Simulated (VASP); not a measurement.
# GaP: quasiparticle gap under strain

Wanted: the deformation potential of the gap of GaP, from G0W0. The cell is of the zinc-blende type, one of the forms listed for this formula. The start is a cell from a database of measured crystal structures.

Main program and level: VASP 6.6.1; PBE; plane waves and PAW (Ga_d_GW, P_GW), in the first sound run; inputs show where later runs differ.

### Step 1. Set-up

Symmetry: F-43m, No. 216, cubic system. The conventional cell has a = 5.451 Å, b = 5.451 Å, c = 5.451 Å, α = 90.00°, β = 90.00°, γ = 90.00°. Ga has 4 P at 2.36 Å nearest. P has 4 Ga at 2.36 Å nearest. Farther neighbours are not listed.

As a file:

```xyz
2
Lattice="0.0000 2.7252 2.7252 2.7252 0.0000 2.7252 2.7252 2.7252 0.0000" Properties=species:S:1:pos:R:3 pbc="T T T"
Ga    0.0000    0.0000    0.0000
P     4.0879    4.0879    4.0879
```

### Step 2. Empty bands

The next step needs empty bands that the ground-state run didn't converge, so the Hamiltonian is diagonalised exactly for NBANDS bands, in a single step. LOPTICS writes the k-derivatives of the orbitals (WAVEDER), which give the long-wavelength limit of the screening.

File INCAR:

```
SYSTEM = GaP
PREC = Accurate
ENCUT = 430
ISMEAR = 0
SIGMA = 0.01
LREAL = .FALSE.
GGA = PE
NBANDS = 176
ALGO = Exact
NELM = 1
LWAVE = .TRUE.
LCHARG = .FALSE.
LOPTICS = .TRUE.
NEDOS = 1000
CSHIFT = 0.1
```

File POSCAR:

```
GaP
1.0
    0.0000000000      2.7252500000      2.7252500000
    2.7252500000      0.0000000000      2.7252500000
    2.7252500000      2.7252500000      0.0000000000
Ga P
1 1
Direct
    0.0000000000      0.0000000000      0.0000000000
    0.7500000000      0.7500000000      0.7500000000
```

File KPOINTS:

```
Automatic mesh
0
Gamma
6 6 6
0 0 0
```

PAW data sets: Ga_d_GW and P_GW (PBE family, release 64).

Run with:

```
$ mpirun -np 8 vasp_std
```

The log of the run:

```text
[banner, memory and clock lines left out]
running    8 mpi-ranks, on    1 nodes
 distrk:  each k-point on    8 cores,    1 groups
 distr:  one band on    1 cores,    8 groups

 POSCAR found type information on POSCAR GaP
 POSCAR found :  2 types and       2 ions
|                                                                             |
|           W    W    AA    RRRRR   N    N  II  N    N   GGGG   !!!           |
|           W    W   A  A   R    R  NN   N  II  NN   N  G    G  !!!           |
|           W    W  A    A  R    R  N N  N  II  N N  N  G       !!!           |
|           W WW W  AAAAAA  RRRRR   N  N N  II  N  N N  G  GGG   !            |
|           WW  WW  A    A  R   R   N   NN  II  N   NN  G    G                |
|           W    W  A    A  R    R  N    N  II  N    N   GGGG   !!!           |
|                                                                             |
|     For optimal performance we recommend to set                             |
|       NCORE = 2 up to number-of-cores-per-socket                            |
|     NCORE specifies how many cores store one orbital (NPAR=cpu/NCORE).      |
|     This setting can greatly improve the performance of VASP for DFT.       |
|     The default, NCORE=1 might be grossly inefficient on modern             |
|     multi-core architectures or massively parallel machines. Do your        |
|     Unfortunately you need to use the default for GW and RPA                |
|     calculations (for HF NCORE is supported but not extensively tested      |
|     yet).                                                                   |
|                                                                             |

 LDA part: xc-table for (Slater+PW92), standard interpolation
 found WAVECAR, reading the header
  number of bands has changed, file:    15 present:   176
  trying to continue reading WAVECAR, but it might fail
 POSCAR, INCAR and KPOINTS ok, starting setup
 FFT: planning ... GRIDC
 FFT: planning ... GRID_SOFT
 FFT: planning ... GRID
 reading WAVECAR
 random initialization beyond band           15
 the WAVECAR file was read successfully
 initial charge from wavefunction
 entering main loop
       N       E                     dE             d eps       ncg     rms          rms(c)
DIA:   1    -0.908161938801E+01   -0.90816E+01    0.00000E+00     0   0.000E+00
   1 F= -.90816194E+01 E0= -.90816194E+01  d E =-.904926E-33
 writing wavefunctions
 optical routines
 imaginary and real dielectric function
 recalculating local potential from charge density
 direction            1
 direction            2
 direction            3
```

Wall time 6.2 s (8 MPI ranks of Intel Xeon Platinum 8259CL at 2.50GHz (Skylake/Cascade Lake), shared host); peak memory 1.3 GiB.

The logs omit lines about the potential files and the build; timing stands in the text.

Parts of OUTCAR (step 2):

```text
ion  position               nearest neighbor table
   1  0.000  0.000  0.000-   2 2.36   2 2.36   2 2.36   2 2.36
   2  0.750  0.750  0.750-   1 2.36   1 2.36   1 2.36   1 2.36

  LATTYP: Found a face centered cubic cell.
 ALAT       =     5.4505000000

 Subroutine GETGRP returns: Found 24 space group operations
 (whereof 24 operations were pure point group operations)

The static configuration has the point symmetry T_d .

 Found     16 irreducible k-points:

   k-points           NKPTS =     16   k-points in BZ     NKDIM =     16   number of bands    NBANDS=    176

   dimension x,y,z NGX =    28 NGY =   28 NGZ =   28
   dimension x,y,z NGXF=    56 NGYF=   56 NGZF=   56

   ENCUT  =  430.0 eV  31.60 Ry    5.62 a.u.   6.52  6.52  6.52*2*pi/ulx,y,z

   NELECT =      18.0000    total number of electrons

 k-points in reciprocal lattice and weights: Automatic mesh
   0.00000000  0.00000000  0.00000000       0.005
   0.16666667  0.00000000  0.00000000       0.037
   0.33333333  0.00000000  0.00000000       0.037
   0.50000000  0.00000000  0.00000000       0.019
   0.16666667  0.16666667  0.00000000       0.028
   0.33333333  0.16666667  0.00000000       0.111
   0.50000000  0.16666667  0.00000000       0.111
  -0.33333333  0.16666667  0.00000000       0.111
  -0.16666667  0.16666667  0.00000000       0.056
[...]
-0.33333333  0.33333333  0.16666667       0.111
  -0.33333333  0.50000000  0.16666667       0.056

 average (electrostatic) potential at core
       1 -65.6673       2 -74.8219

 E-fermi :   4.4467

 k-point     1 :       0.0000    0.0000    0.0000
  band No.  band energies     occupation
    ...
      5     -10.0904      2.00000
      6      -8.1293      2.00000
      7       4.3650      2.00000
      8       4.3650      2.00000
      9       4.3650      2.00000
     10       6.1861      0.00000
     11       8.2449      0.00000
     12       8.2449      0.00000
     13       8.2449      0.00000
     14      13.1806      0.00000
    ...

 k-point     2 :       0.1667    0.0000    0.0000
  band No.  band energies     occupation
    ...
      5     -10.0901      2.00000
      6      -7.7733      2.00000
      7       1.9759      2.00000
      8       3.9940      2.00000
      9       3.9940      2.00000
     10       6.7746      0.00000
     11       8.7936      0.00000
     12       8.7936      0.00000
     13       9.3895      0.00000
     14      13.2909      0.00000
    ...

 k-point     3 :       0.3333    0.0000    0.0000
  band No.  band energies     occupation
    ...
      5     -10.0867      2.00000
      6      -6.8267      2.00000
      7      -0.8448      2.00000
      8       3.4580      2.00000
      9       3.4580      2.00000
     10       6.2599      0.00000
     11       9.1700      0.00000
     12       9.1700      0.00000
     13      11.9614      0.00000
     14      13.9680      0.00000
    ...

  Total        0.6260930      0.6260930      0.6260930      0.0000000      0.0000000     -0.0000000
  in kB       24.7799466     24.7799466     24.7799466      0.0000000      0.0000000     -0.0000000
  external PRESSURE =      24.7799466 kB  Pullay stress =       0.0000000 kB

  energy-cutoff  :      430.00
  volume of cell :       40.48
      direct lattice vectors                 reciprocal lattice vectors
     0.000000000  2.725250000  2.725250000    -0.183469406  0.183469406  0.183469406
     2.725250000  0.000000000  2.725250000     0.183469406 -0.183469406  0.183469406
     2.725250000  2.725250000  0.000000000     0.183469406  0.183469406 -0.183469406

 POSITION                                       TOTAL-FORCE (eV/Angst)
 -----------------------------------------------------------------------------------
      0.00000      0.00000      0.00000         0.000000      0.000000      0.000000
      4.08788      4.08788      4.08788        -0.000000     -0.000000     -0.000000
 -----------------------------------------------------------------------------------
    total drift:                               -0.000011     -0.000011     -0.000011

  FREE ENERGIE OF THE ION-ELECTRON SYSTEM (eV)
  ---------------------------------------------------
  free  energy   TOTEN  =        -9.0816193880 eV

  energy  without entropy=       -9.0816193880  energy(sigma->0) =       -9.08161939

 plasma frequency squared (from intraband transitions) (eV^2)
  --------------------------------------------------------------------------------------
       0.000       0.000       0.000
       0.000       0.000      -0.000
       0.000      -0.000       0.000

[... 3 further parts left out ...]
```

The gap is read on the k-mesh alone, so it is an upper bound where the band edges lie off the mesh.

This step gave:

```yaml
gap_on_the_k_mesh: 1.647 eV
least_direct_gap_on_the_k_mesh: 1.821 eV
```

WAVECAR now holds 176 bands for 18 electrons. Its independent-particle dielectric tensor has xx, yy, zz = 13.4, 13.4, 13.4 on this mesh, which isn't tested for convergence in mesh or bands and lacks local fields.

### Step 3. G0W0

This step: G0W0 on PBE; plane waves and PAW (Ga_d_GW, P_GW) (VASP 6.6.1).

G0W0 keeps orbitals and screening fixed and shifts each of the lowest NBANDSGW levels once.

File INCAR:

```
SYSTEM = GaP
PREC = Accurate
ENCUT = 430
ISMEAR = 0
SIGMA = 0.01
LREAL = .FALSE.
GGA = PE
NBANDS = 176
ALGO = EVGW0
NELMGW = 1
ENCUTGW = 150
NOMEGA = 48
PRECFOCK = Fast
NBANDSGW = 24
LWAVE = .FALSE.
LCHARG = .FALSE.
```

POSCAR is that of step 2.

KPOINTS is that of step 2.

Run with:

```
$ mpirun -np 8 vasp_std
```

The log of the run:

```text
[banner, memory and clock lines left out]
running    8 mpi-ranks, on    1 nodes
 distrk:  each k-point on    8 cores,    1 groups
 distr:  one band on    1 cores,    8 groups

 POSCAR found type information on POSCAR GaP
 POSCAR found :  2 types and       2 ions
 [... a notice as in an earlier step ...]

|                                                                             |
|           W    W    AA    RRRRR   N    N  II  N    N   GGGG   !!!           |
|           W    W   A  A   R    R  NN   N  II  NN   N  G    G  !!!           |
|           W    W  A    A  R    R  N N  N  II  N N  N  G       !!!           |
|           W WW W  AAAAAA  RRRRR   N  N N  II  N  N N  G  GGG   !            |
|           WW  WW  A    A  R   R   N   NN  II  N   NN  G    G                |
|           W    W  A    A  R    R  N    N  II  N    N   GGGG   !!!           |
|                                                                             |
|     The default for ENCUTGWSOFT is different in this version of VASP.       |
|     please manually set ENCUTGWSOFT =150 in the INCAR file.                 |
|                                                                             |

 LDA part: xc-table for (Slater+PW92), standard interpolation
 found WAVECAR, reading the header
 POSCAR, INCAR and KPOINTS ok, starting setup
 FFT: planning ... GRIDC
 FFT: planning ... GRID_SOFT
 FFT: planning ... GRID
 reading WAVECAR
 the WAVECAR file was read successfully
 initial charge from wavefunction
 available memory per node:     67.64 GB, setting MAXMEM to     69261

 The Fermi energy was updated, please check that it is located mid-gap
 values below the HOMO (VB) or above the LUMO (CB) will cause erroneous energies
 E-fermi :   5.1885

 calculate exact exchange contribution
 the WAVEDER file was read successfully
energies w=
    0.000    0.000    0.578    0.000    1.153    0.000    1.724    0.000
    2.288    0.000    2.844    0.000    3.391    0.000    3.929    0.000
    4.456    0.000    4.973    0.000    5.482    0.000    5.982    0.000
    6.475    0.000    6.961    0.000    7.444    0.000    7.924    0.000
    8.403    0.000    8.883    0.000    9.367    0.000    9.856    0.000
   10.352    0.000   10.860    0.000   11.381    0.000   11.918    0.000
   12.477    0.000   13.060    0.000   13.674    0.000   14.323    0.000
   15.015    0.000   15.758    0.000   16.563    0.000   17.440    0.000
   18.406    0.000   19.479    0.000   20.684    0.000   22.054    0.000
   23.629    0.000   25.466    0.000   27.644    0.000   30.272    0.000
   33.514    0.000   37.616    0.000   42.977    0.000   50.276    0.000
   60.784    0.000   77.170    0.000  106.178    0.000  171.195    0.000
 responsefunction array rank=     176
 LDA part: xc-table for (Slater+PW92), standard interpolation

 min. memory requirement per mpi rank    256.2 MB, per node   2049.9 MB

 allocating   6 responsefunctions rank=   176
 shmem allocating  48 responsefunctions rank=   176
 response function shared by NCSHMEM nodes    1
 Doing            6  frequencies on each core in blocks of           48
NQ=   1    0.0000    0.0000    0.0000,
|.........|.........|.........|.........|.........|.........|.........|.........
 performed        784000 updates of chi_q(r,r)
 total number of BLAS operations        179.24 Gflops
NQ=   2    0.1667    0.0000    0.0000,
|.........|.........|.........|.........|.........|.........|.........|.........
 performed       2142000 updates of chi_q(r,r)
 total number of BLAS operations        497.13 Gflops
NQ=   3    0.3333    0.0000    0.0000,
|.........|.........|.........|.........|.........|.........|.........|.........
 performed       3500000 updates of chi_q(r,r)
 total number of BLAS operations        793.11 Gflops
NQ=   4    0.5000    0.0000    0.0000,
|.........|.........|.........|.........|.........|.........|.........|.........
 performed       4656000 updates of chi_q(r,r)
 total number of BLAS operations       1054.16 Gflops
NQ=   5    0.1667    0.1667    0.0000,
|.........|.........|.........|.........|.........|.........|.........|.........
 performed       6014000 updates of chi_q(r,r)
 total number of BLAS operations       1364.66 Gflops
NQ=   6    0.3333    0.1667    0.0000,
|.........|.........|.........|.........|.........|.........|.........|.........
 performed       8099000 updates of chi_q(r,r)
 total number of BLAS operations       1797.12 Gflops
NQ=   7    0.5000    0.1667    0.0000,
|.........|.........|.........|.........|.........|.........|.........|.........
 performed      10184000 updates of chi_q(r,r)
 total number of BLAS operations       2268.00 Gflops
NQ=   8   -0.3333    0.1667    0.0000,
|.........|.........|.........|.........|.........|.........|.........|.........
 performed      12269000 updates of chi_q(r,r)
 total number of BLAS operations       2727.73 Gflops
NQ=   9   -0.1667    0.1667    0.0000,
|.........|.........|.........|.........|.........|.........|.........|.........
 performed      14084000 updates of chi_q(r,r)
 total number of BLAS operations       3118.29 Gflops
NQ=  10    0.3333    0.3333    0.0000,
|.........|.........|.........|.........|.........|.........|.........|.........
 performed      15442000 updates of chi_q(r,r)
 total number of BLAS operations       3432.47 Gflops
NQ=  11    0.5000    0.3333    0.0000,
|.........|.........|.........|.........|.........|.........|.........|.........
 performed      17527000 updates of chi_q(r,r)
 total number of BLAS operations       3926.04 Gflops
NQ=  12   -0.3333    0.3333    0.0000,
|.........|.........|.........|.........|.........|.........|.........|.........
 performed      19342000 updates of chi_q(r,r)
 total number of BLAS operations       4355.63 Gflops
NQ=  13    0.5000    0.5000    0.0000,
|.........|.........|.........|.........|.........|.........|.........|.........
 performed      20379000 updates of chi_q(r,r)
 total number of BLAS operations       4607.02 Gflops
NQ=  14    0.5000    0.3333    0.1667,
|.........|.........|.........|.........|.........|.........|.........|.........
 performed      22717000 updates of chi_q(r,r)
 total number of BLAS operations       5154.15 Gflops
NQ=  15   -0.3333    0.3333    0.1667,
|.........|.........|.........|.........|.........|.........|.........|.........
 performed      24920000 updates of chi_q(r,r)
 total number of BLAS operations       5651.73 Gflops
NQ=  16   -0.3333    0.5000    0.1667,
|.........|.........|.........|.........|.........|.........|.........|.........
 performed      26743000 updates of chi_q(r,r)
 total number of BLAS operations       6083.32 Gflops
 resolving degeneracies of screened two electron integrals

 calculate QP shifts <psi_nk| G(iteration)W_0 |psi_nk>: iteration 1
 entering main loop
```

It took 3.1 min on 8 MPI ranks; peak memory 2.5 GiB; 24 min of CPU time.

From OUTCAR (step 3):

```text
The static configuration has the point symmetry T_d .

 Found     16 irreducible k-points:

   k-points           NKPTS =     16   k-points in BZ     NKDIM =    216   number of bands    NBANDS=    176

   NELECT =      18.0000    total number of electrons

 E-fermi :   5.1885

 QP shifts <psi_nk| G(iteration)W_0 |psi_nk>: iteration 1
 for sc-GW calculations column KS-energies equals QP-energies in previous step
 and V_xc(KS)=  KS-energies - (<T + V_ion + V_H > + <T+V_H+V_ion>^1  + <V_x>^1)
 k-point   1 :       0.0000    0.0000    0.0000
  band No.  KS-energies  QP-energies   sigma(KS)   V_xc(KS)     V^pw_x(r,r')   Z            occupation Imag(sigma)
    ...
      6      -8.1293      -8.6300     -12.1488     -11.3657     -18.6847       0.6394       2.0000       1.0028
      7       4.3650       3.7753     -13.3865     -12.6105     -14.3547       0.7600       2.0000       0.0339
      8       4.3650       3.7753     -13.3865     -12.6105     -14.3547       0.7600       2.0000       0.0339
      9       4.3650       3.7753     -13.3865     -12.6105     -14.3547       0.7600       2.0000       0.0339
     10       6.1861       6.5039     -11.2158     -11.6286      -7.1651       0.7700       0.0000      -0.0679
     11       8.2449       8.4209     -10.2596     -10.4894      -5.9230       0.7657       0.0000      -0.0786
     12       8.2449       8.4209     -10.2596     -10.4894      -5.9230       0.7657       0.0000      -0.0786
     13       8.2449       8.4209     -10.2596     -10.4894      -5.9230       0.7657       0.0000      -0.0786
    ...

 k-point   2 :       0.1667    0.0000    0.0000
  band No.  KS-energies  QP-energies   sigma(KS)   V_xc(KS)     V^pw_x(r,r')   Z            occupation Imag(sigma)
    ...
      6      -7.7733      -8.3063     -12.3736     -11.5539     -18.8044       0.6502       2.0000       0.9630
      7       1.9759       1.3790     -12.7076     -11.9046     -14.3439       0.7434       2.0000       0.0526
      8       3.9940       3.3898     -13.1669     -12.3719     -14.2198       0.7601       2.0000       0.0350
      9       3.9940       3.3898     -13.1669     -12.3719     -14.2198       0.7601       2.0000       0.0350
     10       6.7746       7.0349     -10.7967     -11.1354      -6.7128       0.7686       0.0000      -0.0706
     11       8.7936       8.9807     -10.4234     -10.6697      -5.9183       0.7595       0.0000      -0.0872
     12       8.7936       8.9807     -10.4234     -10.6697      -5.9183       0.7595       0.0000      -0.0872
     13       9.3895       9.5519     -10.7929     -11.0088      -6.1464       0.7523       0.0000      -0.0997
    ...

 k-point   3 :       0.3333    0.0000    0.0000
  band No.  KS-energies  QP-energies   sigma(KS)   V_xc(KS)     V^pw_x(r,r')   Z            occupation Imag(sigma)
    ...
      6      -6.8267      -7.4026     -12.8465     -11.9842     -18.9774       0.6678       2.0000       0.8571
      7      -0.8448      -1.4847     -12.1799     -11.2800     -15.1885       0.7111       2.0000       0.1685
      8       3.4580       2.8249     -12.9811     -12.1442     -14.2290       0.7565       2.0000       0.0388
      9       3.4580       2.8249     -12.9811     -12.1442     -14.2290       0.7565       2.0000       0.0388
     10       6.2599       6.4808     -10.5707     -10.8563      -6.6479       0.7736       0.0000      -0.0705
     11       9.1700       9.3426     -10.2073     -10.4352      -5.5964       0.7578       0.0000      -0.0976
     12       9.1700       9.3426     -10.2073     -10.4352      -5.5964       0.7578       0.0000      -0.0976
     13      11.9614      12.0437     -10.3082     -10.4200      -4.7456       0.7361       0.0000      -0.2140
    ...

[... 7 parts as in an earlier step ...]

[... 5 further parts left out ...]
```

This step gave:

```
quasiparticle gap on the mesh                 : 2.175 eV
smallest direct quasiparticle gap on the mesh : 2.729 eV
gap of the starting orbitals on the mesh      : 1.647 eV
```

GW takes the gap from 1.647 to 2.175 eV. Spin-orbit coupling is left out. The value holds for 176 bands, ENCUTGW = 150 eV and this mesh, and isn't shown to be converged in them.

(Continued in part 2 of 4.)

[Lines on the potential files, build, host, timing and source positions are cut from VASP's logs without a mark.]

[Logs are printed without paths, hosts, clocks, repeated set-up lines and the standing remarks that a program may print on its own settings, such as how far it seeks lower states.]

[Hosts, paths, dates, database ids (printed as entryN), source tags and the programs' standing remarks are cut or masked in the printed files.]

[Pressures printed for these runs are not shown converged in the cutoff: they can be off by several GPa and have the wrong sign.]

[In band tables of VASP the shares of atoms and orbitals are scaled to a sum of 1 inside the atoms' spheres.]
